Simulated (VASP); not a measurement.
# Ca2CuO3 (Immm) in VASP: single point with PBEsol

Aim: the single point of Ca2CuO3 with PBEsol.

All numbers are computed with VASP 6.6.1; they aren't measurements. Logs are shortened: lines on timing, memory, paths and dates and some standing lists are left out, and cuts for length are marked.

### Step 1. The cell of the first run

Symmetry: Immm, No. 71, orthorhombic system. The conventional cell has a = 3.182 Å, b = 3.748 Å, c = 11.917 Å, α = 90.00°, β = 90.00°, γ = 90.00°. Within 3.2 Å of Ca (site symmetry mm2) lie 7 O at 2.27 to 2.46 Å and 4 Cu at 3.03 Å and 2 Ca at 3.18 Å. Cu (site symmetry mmm) has 4 O at 1.87 to 1.92 Å within 2.5 Å. Within 2.5 Å of O (site symmetry mm2) lie 1 Cu at 1.92 Å and 5 Ca at 2.27 to 2.46 Å. Within 2.5 Å of O (site symmetry mmm) lie 2 Cu at 1.87 Å and 4 Ca at 2.39 Å.

### Step 2. Single point, PBEsol (11.84 Å³/atom)

INCAR reads:

```
SYSTEM = Ca2CuO3
ALGO = Normal
EDIFF = 1E-6
ENCUT = 520
GGA = PS
ISIF = 2
ISMEAR = 0
LASPH = .True.
LCHARG = .True.
LELF = .True.
LREAL = .False.
LVHAR = .True.
LWAVE = .False.
NBANDS = 34
NELM = 60
PREC = Accurate
SIGMA = 0.1
```

KPOINTS reads:

```
k-points
0
Gamma
  14 14 14
  0 0 0
```

POSCAR reads:

```
Ca2CuO3
1.0
   -1.5911245098      1.8739160538      5.9586424292
    1.5911245098     -1.8739160538      5.9586424292
    1.5911245098      1.8739160538     -5.9586424292
Ca Cu O
2 1 3
Direct
    0.8508252638      0.3508252638      0.5000000000
    0.1491747362      0.6491747362      0.5000000000
    0.5000000000      0.0000000000      0.5000000000
    0.6607387209      0.1607387209      0.5000000000
    0.3392612791      0.8392612791      0.5000000000
    0.0000000000      0.0000000000      0.0000000000
```

Potentials or basis: VASP PAW PBE potentials, release 64 (Ca_sv, Cu, O).

Started as:

```sh
$ cat potpaw_PBE.64/Ca_sv/POTCAR potpaw_PBE.64/Cu/POTCAR potpaw_PBE.64/O/POTCAR > POTCAR
$ mpirun -np 1 vasp_std > vasp.out
```

OUTCAR:

```text
SYSTEM = Ca2CuO3
   EDIFF = 1E-6
   ENCUT = 520
   GGA = PS
   ISIF = 2
   ISMEAR = 0
   LASPH = .True.
   LREAL = .False.
   NELM = 60
   PREC = Accurate

 ion  position               nearest neighbor table
   1  0.851  0.351  0.500-   4 2.27   6 2.39   6 2.39   5 2.46   5 2.46   5 2.46   5 2.46
   2  0.149  0.649  0.500-   5 2.27   6 2.39   6 2.39   4 2.46   4 2.46   4 2.46   4 2.46
   3  0.500  0.000  0.500-   6 1.87   6 1.87   4 1.92   5 1.92
   4  0.661  0.161  0.500-   3 1.92   1 2.27   2 2.46   2 2.46   2 2.46   2 2.46
   5  0.339  0.839  0.500-   3 1.92   2 2.27   1 2.46   1 2.46   1 2.46   1 2.46
   6  0.000  0.000  0.000-   3 1.87   3 1.87   2 2.39   1 2.39   1 2.39   2 2.39

  LATTYP: Found a body centered orthorhombic cell.
 ALAT       =     3.1822490196
 B/A-ratio  =     1.1777306190
 C/A-ratio  =     3.7449252981

  Lattice vectors:

 A1 = (  -1.5911245098,   1.8739160538,   5.9586424292)
 A2 = (   1.5911245098,  -1.8739160538,   5.9586424292)
 A3 = (   1.5911245098,   1.8739160538,  -5.9586424292)

Analysis of symmetry for initial positions (statically):
=====================================================================
 Subroutine PRICEL returns:
 Original cell was already a primitive cell.

 Routine SETGRP: Setting up the symmetry group for a
 body centered orthorhombic supercell.

 Subroutine GETGRP returns: Found  8 space group operations
 (whereof  8 operations were pure point group operations)
 out of a pool of  8 trial point group operations.

The static configuration has the point symmetry D_2h.

Analysis of symmetry for dynamics (positions and initial velocities):
=====================================================================
 Subroutine PRICEL returns:
 Original cell was already a primitive cell.

 Routine SETGRP: Setting up the symmetry group for a
 body centered orthorhombic supercell.

 Subroutine GETGRP returns: Found  8 space group operations
 (whereof  8 operations were pure point group operations)
 out of a pool of  8 trial point group operations.

The dynamic configuration has the point symmetry D_2h.

 Subroutine INISYM returns: Found  8 space group operations
 (whereof  8 operations are pure point group operations),
 and found     1 'primitive' translations

[... 90 lines left out ...]
   NGX,Y,Z   is equivalent  to a cutoff of  12.38, 12.38, 12.38 a.u.
   NGXF,Y,Z  is equivalent  to a cutoff of  24.76, 24.76, 24.76 a.u.
 SYSTEM =  Ca2CuO3
   PREC   = accura    normal or accurate (medium, high low for compatibility)
   ISTART =      0    job   : 0-new  1-cont  2-samecut
   ICHARG =      2    charge: 1-file 2-atom 10-const
   ISPIN  =      1    spin polarized calculation?
   LNONCOLLINEAR =      F non collinear calculations
   LSORBIT =      F    spin-orbit coupling
   LASPH  =      T    aspherical Exc in radial PAW
   ENCUT  =  520.0 eV  38.22 Ry    6.18 a.u.  11.98 11.98 11.98*2*pi/ulx,y,z
   NELM   =     60;   NELMIN=  2; NELMDL= -5     # of ELM steps
   EDIFF  = 0.1E-05   stopping-criterion for ELM
   LREAL  =      F    real-space projection
[... 7 lines left out ...]
   TEBEG  =    0.0;   TEEND  =   0.0 temperature during run
   PSTRESS=    0.0 pullay stress
   NELECT =      49.0000    total number of electrons
   NUPDOWN=      -1.0000    fix difference up-down
   EMIN   =  10.00;   EMAX   =-10.00  energy-range for DOS
   EFERMI =   0.00;   METHOD = LEGACY
   ISMEAR =     0;   SIGMA  =   0.10  broadening in eV -4-tet -1-fermi 0-gaus
   EFERMI_NEDOS =   21; number of points for ismear=-14 and -15
   IALGO  =     38    algorithm
   IMIX   =      4    mixing-type and parameters
     AMIX     =   0.40;   BMIX     =  1.00
     AMIX_MAG =   1.60;   BMIX_MAG =  1.00
  volume/ion in A,a.u.               =      11.84        79.93
  Fermi-wavevector in a.u.,A,eV,Ry     =   1.446282  2.733077 28.459737  2.091732
  Thomas-Fermi vector in A             =   2.564368
   LORBIT       =      0    0 simple, 1 ext, 2 COOP (PROOUT), +10 PAW based schemes
   GGA     = PS    functional components
   LHFCALC =     F    Hartree Fock is set to
   AEXX    =    0.0000 exact exchange contribution
   IVDW    =     0    specifies the selected vdW correction
   LEPSILON=     F    determine dielectric tensor
   LRPA    =     F    only Hartree local field effects (RPA)
 non-spin polarized calculation
 Gauss-broadening in eV      SIGMA  =   0.10
  energy-cutoff  :      520.00
  volume of cell :       71.07
 maximum number of plane-waves:      1932
   NGX = 23   NGY = 23   NGZ = 23

 number of electron      49.0000004 magnetization

 Free energy of the ion-electron system (eV)
  ---------------------------------------------------
  ext. energy  EPLUGINS =         0.00000000
  ---------------------------------------------------
  free energy    TOTEN  =       -37.65781966 eV

  energy without entropy =      -37.65596734  energy(sigma->0) =      -37.65689350

 E-fermi :   5.0200     XC(G=0): -11.4687

 val. band max:        4.9467305687   @ k =  -0.4286   0.4286   0.2143
 cond. band min:       5.0226867065   @ k =   0.1429  -0.1429   0.1429
 fundamental gap:      0.0759561378
 Fermi energy:         5.0200147913

 k-point     1 :       0.0000    0.0000    0.0000
  band No.  band energies     occupation
      1     -34.1027      2.00000
      2     -34.0243      2.00000
      3     -16.0612      2.00000
      4     -15.2478      2.00000
      5     -15.2444      2.00000
      6     -15.1165      2.00000
[... 877 lines left out ...]
     33      11.6015      0.00000
     34      11.6826      0.00000

 [... further k-points ...]
[... 5 lines left out ...]
  --------------------------------------------------------------------------------------
  -------------------------------------------------------------------------------------
  Total        1.8779645      2.0651773      2.1919870      0.0000000      0.0000000      0.0000000
  in kB       42.3385857     46.5592856     49.4182032      0.0000000      0.0000000      0.0000000
  external PRESSURE =      46.1053582 kB  Pullay stress =       0.0000000 kB

 VOLUME and BASIS-vectors are now :
 -----------------------------------------------------------------------------
  energy-cutoff  :      520.00
  volume of cell :       71.07
      direct lattice vectors                 reciprocal lattice vectors
    -1.591124510  1.873916054  5.958642429     0.000000000  0.266820917  0.083911731
     1.591124510 -1.873916054  5.958642429     0.314243164  0.000000000  0.083911731
     1.591124510  1.873916054 -5.958642429     0.314243164  0.266820917  0.000000000

 POSITION                                       TOTAL-FORCE (eV/Angst)
 -----------------------------------------------------------------------------------
      0.00000      1.87392      4.18088        -0.000000      0.000000     -0.003683
      1.59112      0.00000      1.77776        -0.000000      0.000000      0.003683
      0.00000      1.87392      0.00000        -0.000000      0.000000     -0.000000
     -0.00000      1.87392      1.91557         0.000000      0.000000      0.023703
      1.59112      0.00000      4.04307        -0.000000     -0.000000     -0.023703
      0.00000      0.00000      0.00000        -0.000000      0.000000     -0.000000
 -----------------------------------------------------------------------------------
    total drift:                               -0.000000     -0.000000      0.000000

  FREE ENERGIE OF THE ION-ELECTRON SYSTEM (eV)
  ---------------------------------------------------
  free  energy   TOTEN  =       -37.6578196555 eV

  energy  without entropy=      -37.6559673436  energy(sigma->0) =      -37.65689350
```

OSZICAR:

```text
N       E                     dE             d eps       ncg     rms          rms(c)
DAV:   1     0.522814301123E+03    0.52281E+03   -0.23428E+04 29672   0.170E+03
DAV:   2     0.183783623259E+02   -0.50444E+03   -0.47274E+03 30684   0.451E+02
DAV:   3    -0.434807777743E+02   -0.61859E+02   -0.59679E+02 43760   0.148E+02
DAV:   4    -0.464518227268E+02   -0.29710E+01   -0.29367E+01 44700   0.318E+01
DAV:   5    -0.466031811234E+02   -0.15136E+00   -0.15118E+00 46696   0.576E+00    0.243E+01
DAV:   6    -0.485034883249E+02   -0.19003E+01   -0.13226E+02 39390   0.170E+02    0.195E+01
DAV:   7    -0.380589616724E+02    0.10445E+02   -0.31735E+01 42240   0.924E+01    0.639E+00
DAV:   8    -0.376456104972E+02    0.41335E+00   -0.48512E+00 45192   0.472E+01    0.247E+00
DAV:   9    -0.376576713701E+02   -0.12061E-01   -0.84140E-01 44060   0.917E+00    0.792E-01
DAV:  10    -0.376590710376E+02   -0.13997E-02   -0.85196E-02 49144   0.185E+00    0.394E-01
DAV:  11    -0.376597106964E+02   -0.63966E-03   -0.26859E-02 37298   0.458E+00    0.387E-01
DAV:  12    -0.376578495043E+02    0.18612E-02   -0.10222E-02 45856   0.307E+00    0.730E-02
DAV:  13    -0.376578190044E+02    0.30500E-04   -0.11676E-03 42438   0.243E-01    0.399E-02
DAV:  14    -0.376578331393E+02   -0.14135E-04   -0.48375E-04 37830   0.135E-01    0.294E-02
DAV:  15    -0.376578195839E+02    0.13555E-04   -0.73343E-05 39390   0.685E-02    0.784E-03
DAV:  16    -0.376578196555E+02   -0.71641E-07   -0.84791E-06 41188   0.199E-02
   1 F= -.37657820E+02 E0= -.37656893E+02  d E =-.185231E-02
```

stdout:

```text
POSCAR found type information on POSCAR CaCuO
 POSCAR found :  3 types and       6 ions
 scaLAPACK will be used
 -----------------------------------------------------------------------------
|                                                                             |
|                                                                             |
|     You enforced a specific xc type in the INCAR file but a different       |
|     I HOPE YOU KNOW WHAT YOU ARE DOING!                                     |
|                                                                             |
 -----------------------------------------------------------------------------

 LDA part: xc-table for (Slater+PW92), standard interpolation
 POSCAR, INCAR and KPOINTS ok, starting setup
 FFT: planning ... GRIDC
 FFT: planning ... GRID_SOFT
 FFT: planning ... GRID
 WAVECAR not read
 entering main loop
```

It took 58 min on 1 thread of Intel Xeon 8259CL, shared host; peak memory 1.1 GiB.

What came out:

```
Free energy            : -37.6578 eV
Pressure               : 4.6 GPa
Largest force          : 0.024 eV/Å
Band gap on the k mesh : zero (an odd number of electrons rules out a gap without spin polarisation)
```

Forces on the atoms (eV/Å):
```
Ca   0.000  0.000 -0.004
Ca   0.000  0.000  0.004
Cu   0.000  0.000  0.000
O    0.000  0.000  0.024
O    0.000  0.000 -0.024
O    0.000  0.000  0.000
```

Stress tensor (GPa, compression positive):
```
4.23 0.00 0.00
0.00 4.66 0.00
0.00 0.00 4.94
```

Caveat: the cell stands under pressure; the PAW data sets were made with another functional, which shifts forces and pressure a little; an odd number of electrons without spin polarisation forces a metal; a magnetic or distorted state may lie lower; semilocal functionals often make such compounds metallic where correlation or magnetic order opens a gap, which also shifts bond lengths. With open d or f shells a metallic result of PBEsol can be an artefact of self-interaction; +U or a hybrid may open a gap.

The gap in the log of VASP goes by the Fermi energy; the results here count the filled bands.